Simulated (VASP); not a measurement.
# HfOs (Cmmm) in VASP: a series of runs

HfOs is run at these levels: PBEsol; tasks: single point.

Program: VASP 6.6.1. These are calculated values, not measurements. Logs are shortened: lines on timing, memory, paths and dates and some standing lists are left out, and cuts for length are marked.

### 1 The cell of the first run

Symmetry: Cmmm, No. 65, orthorhombic system. The conventional cell has a = 4.535 Å, b = 4.626 Å, c = 3.239 Å, α = 90.00°, β = 90.00°, γ = 90.00°. Hf (site symmetry mmm) has 8 Os at 2.79 to 2.82 Å and 6 Hf at 3.24 Å within 3.7 Å. Within 3.7 Å of Os (site symmetry mmm) lie 8 Hf at 2.79 to 2.82 Å and 6 Os at 3.24 Å.

### 2 Single point, PBEsol (strain -0.0200 x Voigt [0, 0, 0, 0, 0, 1])

The input, INCAR:

```
ALGO     = Fast           # electronic algorithm
EDIFF    = 1E-6           # SCF threshold, eV
ENCUT    = 520            # plane-wave cutoff, eV
GGA      = PS             # functional
ISIF     = 2              # what is computed and relaxed
ISMEAR   = 0              # smearing method
LASPH    = T              # aspherical terms in the spheres
LCHARG   = F              # write CHGCAR
LREAL    = F              # projectors in reciprocal space
LWAVE    = F              # write WAVECAR
NBANDS   = 16             # bands
NELM     = 100            # most SCF steps
PREC     = Accurate       # precision mode
SIGMA    = 0.15           # smearing width, eV
```

The input, KPOINTS:

```
k-points
0
Gamma
  14 14 14
```

The input, POSCAR:

```
HfOs
1.0
    3.2390000000     -0.0323900000      0.0000000000
   -0.0323900000      3.2390000000      0.0000000000
    0.0000000000      0.0000000000      3.2390000000
Hf Os
1 1
Direct
    0.0000000000      0.0000000000      0.0000000000
    0.5000000000      0.5000000000      0.5000000000
```

Potentials or basis: VASP PAW PBE potentials, release 64 (Hf_pv, Os).

On the command line:

```sh
$ cat potpaw_PBE.64/Hf_pv/POTCAR potpaw_PBE.64/Os/POTCAR > POTCAR
$ mpirun -np 1 vasp_std > vasp.out
```

OUTCAR:

```text
EDIFF = 1E-6
   ENCUT = 520
   GGA = PS
   ISIF = 2
   ISMEAR = 0
   LASPH = T
   LREAL = F
   NELM = 100
   PREC = Accurate

 ion  position               nearest neighbor table
   1  0.000  0.000  0.000-   2 2.79   2 2.79   2 2.79   2 2.79   2 2.82   2 2.82   2 2.82   2 2.82

   2  0.500  0.500  0.500-   1 2.79   1 2.79   1 2.79   1 2.79   1 2.82   1 2.82   1 2.82   1 2.82

  LATTYP: Found a base centered orthorhombic cell.
 ALAT       =     4.5348313512
 B/A-ratio  =     1.0202020202
 C/A-ratio  =     0.7142492739

  Lattice vectors:

 A1 = (   3.2390000000,  -0.0323900000,   0.0000000000)
 A2 = (  -0.0323900000,   3.2390000000,   0.0000000000)
 A3 = (   0.0000000000,   0.0000000000,   3.2390000000)

Analysis of symmetry for initial positions (statically):
=====================================================================
 Subroutine PRICEL returns:
 Original cell was already a primitive cell.

 Routine SETGRP: Setting up the symmetry group for a
 base centered orthorhombic supercell.

 Subroutine GETGRP returns: Found  8 space group operations
 (whereof  8 operations were pure point group operations)
 out of a pool of  8 trial point group operations.

The static configuration has the point symmetry D_2h.

Analysis of symmetry for dynamics (positions and initial velocities):
=====================================================================
 Subroutine PRICEL returns:
 Original cell was already a primitive cell.

 Routine SETGRP: Setting up the symmetry group for a
 base centered orthorhombic supercell.

 Subroutine GETGRP returns: Found  8 space group operations
 (whereof  8 operations were pure point group operations)
 out of a pool of  8 trial point group operations.

The dynamic configuration has the point symmetry D_2h.

 Subroutine INISYM returns: Found  8 space group operations
 (whereof  8 operations are pure point group operations),
 and found     1 'primitive' translations

----------------------------------------------------------------------------------------

                                     Primitive cell

  volume of cell :      33.9773

  direct lattice vectors                    reciprocal lattice vectors
     3.239000000 -0.032390000  0.000000000     0.308768141  0.003087681  0.000000000
    -0.032390000  3.239000000  0.000000000     0.003087681  0.308768141  0.000000000
     0.000000000  0.000000000  3.239000000     0.000000000  0.000000000  0.308737265

  length of vectors
[... 78 lines left out ...]
   LSORBIT =      F    spin-orbit coupling
   LASPH  =      T    aspherical Exc in radial PAW
   ENCUT  =  520.0 eV  38.22 Ry    6.18 a.u.   6.02  6.02  6.02*2*pi/ulx,y,z
   NELM   =    100;   NELMIN=  2; NELMDL= -5     # of ELM steps
   EDIFF  = 0.1E-05   stopping-criterion for ELM
   LREAL  =      F    real-space projection
   EDIFFG = 0.1E-04   stopping-criterion for IOM
   NSW    =      0    number of steps for IOM
   IBRION =     -1    ionic relax: 0-MD 1-quasi-New 2-CG
   NFREE  =      0    steps in history (QN), initial steepest desc. (CG)
   ISIF   =      2    stress and relaxation
   ISYM   =      2    0-nonsym 1-usesym 2-fastsym
   POTIM  = 0.5000    time-step for ionic-motion
   TEBEG  =    0.0;   TEEND  =   0.0 temperature during run
   PSTRESS=    0.0 pullay stress
   NELECT =      18.0000    total number of electrons
   NUPDOWN=      -1.0000    fix difference up-down
   EMIN   =  10.00;   EMAX   =-10.00  energy-range for DOS
   EFERMI =   0.00;   METHOD = LEGACY
   ISMEAR =     0;   SIGMA  =   0.15  broadening in eV -4-tet -1-fermi 0-gaus
   EFERMI_NEDOS =   21; number of points for ismear=-14 and -15
   IALGO  =     68    algorithm
   IMIX   =      4    mixing-type and parameters
     AMIX     =   0.40;   BMIX     =  1.00
     AMIX_MAG =   1.60;   BMIX_MAG =  1.00
  volume/ion in A,a.u.               =      16.99       114.65
  Fermi-wavevector in a.u.,A,eV,Ry     =   1.324654  2.503234 23.874263  1.754709
  Thomas-Fermi vector in A             =   2.454173
   LORBIT       =      0    0 simple, 1 ext, 2 COOP (PROOUT), +10 PAW based schemes
   GGA     = PS    functional components
   LHFCALC =     F    Hartree Fock is set to
   AEXX    =    0.0000 exact exchange contribution
   IVDW    =     0    specifies the selected vdW correction
   LEPSILON=     F    determine dielectric tensor
   LRPA    =     F    only Hartree local field effects (RPA)
 non-spin polarized calculation
 RMM-DIIS sequential band-by-band and
 Gauss-broadening in eV      SIGMA  =   0.15
  energy-cutoff  :      520.00
  volume of cell :       33.98
 maximum number of plane-waves:       936
   NGX = 13   NGY = 13   NGZ = 13

 number of electron      18.0000002 magnetization

 Free energy of the ion-electron system (eV)
  ---------------------------------------------------
  ext. energy  EPLUGINS =         0.00000000
  ---------------------------------------------------
  free energy    TOTEN  =       -24.13554328 eV

  energy without entropy =      -24.13316140  energy(sigma->0) =      -24.13435234

 E-fermi :   6.9034     XC(G=0): -12.8727

 val. band max:        6.8488548198   @ k =   0.3571  -0.0000   0.5000
 cond. band min:       6.9341930074   @ k =  -0.4286   0.1429   0.5000
 fundamental gap:      0.0853381877
 Fermi energy:         6.9034000315

 k-point     1 :       0.0000    0.0000    0.0000
  band No.  band energies     occupation
      1     -23.3554      2.00000
      2     -23.3508      2.00000
      3     -23.3462      2.00000
      4      -2.0938      2.00000
      5       1.6137      2.00000
      6       1.6181      2.00000
[... 433 lines left out ...]
      3     -23.3360      2.00000
      4      -0.0208      2.00000
      5       2.5559      2.00000
      6       2.9794      2.00000
[... 8 lines left out ...]
     15      13.2682      0.00000
     16      18.2937      0.00000

 [... further k-points ...]
[... 5 lines left out ...]
  --------------------------------------------------------------------------------------
  -------------------------------------------------------------------------------------
  Total       -0.8881751     -0.8881751     -0.8830182      0.4590466      0.0000000      0.0000000
  in kB      -41.8812645    -41.8812645    -41.6380906     21.6460139      0.0000000      0.0000000
  external PRESSURE =     -41.8002065 kB  Pullay stress =       0.0000000 kB

 VOLUME and BASIS-vectors are now :
 -----------------------------------------------------------------------------
  energy-cutoff  :      520.00
  volume of cell :       33.98
      direct lattice vectors                 reciprocal lattice vectors
     3.239000000 -0.032390000  0.000000000     0.308768141  0.003087681  0.000000000
    -0.032390000  3.239000000  0.000000000     0.003087681  0.308768141  0.000000000
     0.000000000  0.000000000  3.239000000     0.000000000  0.000000000  0.308737265

 POSITION                                       TOTAL-FORCE (eV/Angst)
 -----------------------------------------------------------------------------------
      0.00000      0.00000      0.00000         0.000000      0.000000      0.000000
      1.60330      1.60330      1.61950        -0.000000      0.000000      0.000000
 -----------------------------------------------------------------------------------
    total drift:                                0.000000      0.000000     -0.000000

  FREE ENERGIE OF THE ION-ELECTRON SYSTEM (eV)
  ---------------------------------------------------
  free  energy   TOTEN  =       -24.1355432754 eV

  energy  without entropy=      -24.1331614020  energy(sigma->0) =      -24.13435234
```

Run time: 2.7 min. Hardware: 1 thread of Oxide Virtual Turin-like, shared host; peak memory 0.33 GiB.

Results:

```
Free energy            : -24.1355 eV
Pressure               : -4.2 GPa
Band gap on the k mesh : zero (bands 9 and 10 overlap by 1.40 eV)
```

Stress tensor (GPa, compression positive):
```
-4.19  2.16  0.00
 2.16 -4.19  0.00
 0.00  0.00 -4.16
```

Caveat: the cell differs from its parent crystal (strain -0.0200 x Voigt [0, 0, 0, 0, 0, 1]); the cell stands under tension; the PAW data sets were made with another functional, which shifts forces and pressure a little; spin-orbit coupling is left out, which moves the levels of the heavy elements.

### 3 Single point, PBEsol (strain +0.0150 x Voigt [0, 0, 0, 0, 0, 1])

The input, INCAR:

```
  PREC = Accurate
  ENCUT = 520
  EDIFF = 1E-7
  ISMEAR = 0
  SIGMA = 0.15
  LREAL = False
  LASPH = True
  NELM = 60
  ALGO = Fast
  ISIF = 2
  LWAVE = False
  LCHARG = False
  GGA = PS
  NBANDS = 16
```

The input, KPOINTS:

```
regular mesh
0
Gamma
  14 14 14
```

The input, POSCAR:

```
HfOs
1.0
    3.2390000000      0.0242925000      0.0000000000
    0.0242925000      3.2390000000      0.0000000000
    0.0000000000      0.0000000000      3.2390000000
Hf Os
1 1
Direct
    0.0000000000      0.0000000000      0.0000000000
    0.5000000000      0.5000000000      0.5000000000
```

Potentials or basis: VASP PAW PBE potentials, release 64 (Hf_pv, Os).

On the command line:

```sh
$ cat potpaw_PBE.64/Hf_pv/POTCAR potpaw_PBE.64/Os/POTCAR > POTCAR
$ mpirun -np 1 vasp_std > vasp.out
```

It took 3.5 min on 1 thread of Oxide Virtual Turin-like, shared host; peak memory 0.33 GiB.

The run converged. Its results:

```
Free energy            : -24.1375 eV
Pressure               : -4.2 GPa
Band gap on the k mesh : zero (bands 9 and 10 overlap by 1.40 eV)
```

Stress tensor (GPa, compression positive):
```
-4.22 -1.62  0.00
-1.62 -4.22  0.00
 0.00  0.00 -4.21
```

Levels at points of the mesh, in eV from the Fermi level:
| k point | band 7 | band 8 | band 9 | band 10 | band 11 | band 12 |
| --- | --- | --- | --- | --- | --- | --- |
| (0.00, 0.00, 0.00) | -1.62 | -1.54 | -1.44 | 2.54 | 2.55 | 5.99 |
| (0.50, 0.00, 0.00) | -1.72 | -1.72 | -0.91 | -0.62 | 1.09 | 1.40 |
| (0.50, 0.50, 0.00) | -3.28 | 0.56 | 0.72 | 0.78 | 1.01 | 3.33 |
| (0.00, 0.00, 0.50) | -1.73 | -1.71 | -0.91 | -0.62 | 1.09 | 1.39 |
| (0.50, 0.00, 0.50) | -3.31 | 0.56 | 0.72 | 0.90 | 0.90 | 3.33 |
| (0.50, 0.50, 0.50) | -2.07 | -2.01 | -1.96 | 0.66 | 0.66 | 4.23 |

Caveat: the cell differs from its parent crystal (strain +0.0150 x Voigt [0, 0, 0, 0, 0, 1]); the cell stands under tension; the PAW data sets were made with another functional, which shifts forces and pressure a little; spin-orbit coupling is left out, which moves the levels of the heavy elements.

### 4 Single point, PBEsol (strain -0.0100 x Voigt [0, 0, 0, 0, 0, 1])

The input, INCAR:

```
ALGO = Fast
EDIFF = 1E-7
ENCUT = 520
GGA = PS
ISIF = 2
ISMEAR = 0
LASPH = True
LCHARG = False
LREAL = False
LWAVE = False
NBANDS = 16
NELM = 60
PREC = Accurate
SIGMA = 0.15
```

The input, KPOINTS:

```
k-points
0
Gamma
  14 14 14
```

The input, POSCAR:

```
HfOs
1.0
    3.2390000000     -0.0161950000      0.0000000000
   -0.0161950000      3.2390000000      0.0000000000
    0.0000000000      0.0000000000      3.2390000000
Hf Os
1 1
Direct
    0.0000000000      0.0000000000      0.0000000000
    0.5000000000      0.5000000000      0.5000000000
```

On the command line:

```sh
$ cat potpaw_PBE.64/Hf_pv/POTCAR potpaw_PBE.64/Os/POTCAR > POTCAR
$ mpirun -np 1 vasp_std > vasp.out
```

It took 2.8 min on 1 thread of Oxide Virtual Turin-like, shared host; peak memory 0.33 GiB.

The run converged. Its results:

```yaml
Free_energy: -24.1389 eV
Pressure: -4.2 GPa
Band_gap_on_the_k_mesh: zero (bands 9 and 10 overlap by 1.40 eV)
```

Stress tensor (GPa, compression positive):
```
-4.24  1.08  0.00
 1.08 -4.24  0.00
 0.00  0.00 -4.23
```

Levels at points of the mesh, in eV from the Fermi level:
| k point | band 5 | band 6 | band 7 | band 8 | band 9 | band 10 | band 11 | band 12 | band 13 | band 14 |
| --- | --- | --- | --- | --- | --- | --- | --- | --- | --- | --- |
| (0.00, 0.00, 0.00) | -5.29 | -5.29 | -1.59 | -1.53 | -1.47 | 2.54 | 2.54 | 6.03 | 6.11 | 6.20 |
| (0.50, 0.00, 0.00) | -4.47 | -3.55 | -1.72 | -1.72 | -0.91 | -0.62 | 1.09 | 1.40 | 1.40 | 4.18 |
| (0.50, 0.50, 0.00) | -5.55 | -3.33 | -3.29 | 0.56 | 0.72 | 0.82 | 0.97 | 3.33 | 6.15 | 6.38 |
| (0.00, 0.00, 0.50) | -4.47 | -3.55 | -1.72 | -1.72 | -0.91 | -0.62 | 1.09 | 1.39 | 1.41 | 4.18 |
| (0.50, 0.00, 0.50) | -5.55 | -3.31 | -3.31 | 0.56 | 0.72 | 0.90 | 0.90 | 3.33 | 6.15 | 6.44 |
| (0.50, 0.50, 0.50) | -3.14 | -3.11 | -2.05 | -2.01 | -1.98 | 0.66 | 0.66 | 4.23 | 6.37 | 6.37 |

Caveat: the cell differs from its parent crystal (strain -0.0100 x Voigt [0, 0, 0, 0, 0, 1]); the cell stands under tension; the PAW data sets were made with another functional, which shifts forces and pressure a little; spin-orbit coupling is left out, which moves the levels of the heavy elements.

### 5 Single point, PBEsol (strain +0.0050 x Voigt [0, 0, 0, 0, 0, 1])

The input, INCAR:

```
SYSTEM = HfOs
  PREC = Accurate
  ENCUT = 520
  EDIFF = 1E-6
  ISMEAR = 0
  SIGMA = 0.15
  LREAL = .FALSE.
  LASPH = .TRUE.
  NELM = 100
  ALGO = Fast
  ISIF = 2
  LWAVE = .FALSE.
  LCHARG = .FALSE.
  GGA = PS
  NBANDS = 16
```

The input, KPOINTS:

```
Automatic mesh
0
G
  14 14 14
  0 0 0
```

The input, POSCAR:

```
HfOs
1.0
    3.2390000000      0.0080975000      0.0000000000
    0.0080975000      3.2390000000      0.0000000000
    0.0000000000      0.0000000000      3.2390000000
Hf Os
1 1
Direct
    0.0000000000      0.0000000000      0.0000000000
    0.5000000000      0.5000000000      0.5000000000
```

On the command line:

```sh
$ cat potpaw_PBE.64/Hf_pv/POTCAR potpaw_PBE.64/Os/POTCAR > POTCAR
$ mpirun -np 1 vasp_std > vasp.out
```

It took 2.7 min on 1 thread of Oxide Virtual Turin-like, shared host; peak memory 0.34 GiB.

Results (log left out):

* Free energy: -24.1398 eV
* Pressure: -4.2 GPa
* Band gap on the k mesh: zero (bands 9 and 10 overlap by 1.40 eV)

Stress tensor (GPa, compression positive):
```
-4.25 -0.54  0.00
-0.54 -4.25  0.00
 0.00  0.00 -4.25
```

Levels at points of the mesh, in eV from the Fermi level:
```tsv
k point	band 6	band 7	band 8	band 9	band 10	band 11	band 12	band 13
(0.00, 0.00, 0.00)	-5.29	-1.56	-1.53	-1.50	2.54	2.54	6.07	6.11
(0.50, 0.00, 0.00)	-3.55	-1.72	-1.72	-0.91	-0.62	1.09	1.40	1.40
(0.50, 0.50, 0.00)	-3.32	-3.30	0.56	0.72	0.86	0.93	3.33	6.15
(0.00, 0.00, 0.50)	-3.55	-1.72	-1.72	-0.91	-0.62	1.09	1.40	1.41
(0.50, 0.00, 0.50)	-3.31	-3.31	0.56	0.72	0.90	0.90	3.33	6.15
(0.50, 0.50, 0.50)	-3.13	-2.03	-2.01	-1.99	0.66	0.66	4.23	6.37
```

Caveat: the cell differs from its parent crystal (strain +0.0050 x Voigt [0, 0, 0, 0, 0, 1]); the cell stands under tension; the PAW data sets were made with another functional, which shifts forces and pressure a little; spin-orbit coupling is left out, which moves the levels of the heavy elements.

### 6 Single point, PBEsol (strain +0.0175 x Voigt [0, 0, 0, 0, 0, 1])

The input, INCAR:

```
SYSTEM = HfOs
PREC = Accurate ; ENCUT = 520
EDIFF = 1E-7 ; ISMEAR = 0
SIGMA = 0.15 ; LREAL = .FALSE.
LASPH = .TRUE. ; NELM = 100
ALGO = Fast ; ISIF = 2
LWAVE = .FALSE. ; LCHARG = .FALSE.
GGA = PS ; NBANDS = 16
```

KPOINTS is that of step 5.

The input, POSCAR:

```
HfOs
1.0
    3.2390000000      0.0283412500      0.0000000000
    0.0283412500      3.2390000000      0.0000000000
    0.0000000000      0.0000000000      3.2390000000
Hf Os
1 1
Direct
    0.0000000000      0.0000000000      0.0000000000
    0.5000000000      0.5000000000      0.5000000000
```

Potentials or basis: VASP PAW PBE potentials, release 64 (Hf_pv, Os).

On the command line:

```sh
$ cat potpaw_PBE.64/Hf_pv/POTCAR potpaw_PBE.64/Os/POTCAR > POTCAR
$ mpirun -np 1 vasp_std > vasp.out
```

Run time: 2.3 min. Hardware: 1 thread of Oxide Virtual Turin-like, shared host; peak memory 0.34 GiB.

It converged, with:

```yaml
Free_energy: -24.1366 eV
Pressure: -4.2 GPa
Band_gap_on_the_k_mesh: zero (bands 9 and 10 overlap by 1.40 eV)
```

Stress tensor (GPa, compression positive):
```
-4.20 -1.89  0.00
-1.89 -4.20  0.00
 0.00  0.00 -4.18
```

Levels at points of the mesh, in eV from the Fermi level:
```csv
k point,band 5,band 6,band 7,band 8,band 9,band 10,band 11,band 12,band 13,band 14
"(0.00, 0.00, 0.00)",-5.29,-5.29,-1.64,-1.54,-1.43,2.54,2.55,5.97,6.11,6.26
"(0.50, 0.00, 0.00)",-4.47,-3.55,-1.72,-1.72,-0.91,-0.62,1.09,1.40,1.41,4.18
"(0.50, 0.50, 0.00)",-5.56,-3.35,-3.27,0.56,0.72,0.76,1.03,3.34,6.15,6.33
"(0.00, 0.00, 0.50)",-4.47,-3.55,-1.73,-1.71,-0.91,-0.62,1.09,1.38,1.42,4.18
"(0.50, 0.00, 0.50)",-5.55,-3.31,-3.31,0.56,0.72,0.90,0.90,3.33,6.15,6.43
"(0.50, 0.50, 0.50)",-3.14,-3.09,-2.08,-2.01,-1.95,0.66,0.66,4.23,6.37,6.37
```

Caveat: the cell differs from its parent crystal (strain +0.0175 x Voigt [0, 0, 0, 0, 0, 1]); the cell stands under tension; the PAW data sets were made with another functional, which shifts forces and pressure a little; spin-orbit coupling is left out, which moves the levels of the heavy elements.

### 7 The runs side by side

```tsv
cell	further INCAR settings	gap on the mesh (eV)	pressure (GPa)
a = 3.239 Å, angles 90.0, 90.0, 91.1°, 2 atoms	ALGO = Fast; EDIFF = 1e-06; NBANDS = 16	none	-4.2
a = 3.239 Å, angles 90.0, 90.0, 89.1°, 2 atoms	ALGO = Fast; EDIFF = 1e-07; NBANDS = 16	none	-4.2
a = 3.239 Å, angles 90.0, 90.0, 90.6°, 2 atoms	ALGO = Fast; EDIFF = 1e-07; NBANDS = 16	none	-4.2
a = 3.239 Å, angles 90.0, 90.0, 89.7°, 2 atoms	ALGO = Fast; EDIFF = 1e-06; NBANDS = 16	none	-4.2
a = 3.239 Å, angles 90.0, 90.0, 89.0°, 2 atoms	ALGO = Fast; EDIFF = 1e-07; NBANDS = 16	none	-4.2
```

Alike in all rows: task single point; level PBEsol; potentials or basis VASP PAW PBE potentials, release 64 (Hf_pv, Os); no spin polarisation; k mesh 14 × 14 × 14; cutoff (eV) 520; smearing gaussian 0.15 eV.

Caveats: the cell stands under tension; the PAW data sets were made with another functional, which shifts forces and pressure a little; spin-orbit coupling is left out, which moves the levels of the heavy elements.

Total energies depend on the potentials used, so only differences within one code and one set of settings carry meaning.

The gap in the log of VASP goes by the Fermi energy; the results here count the filled bands.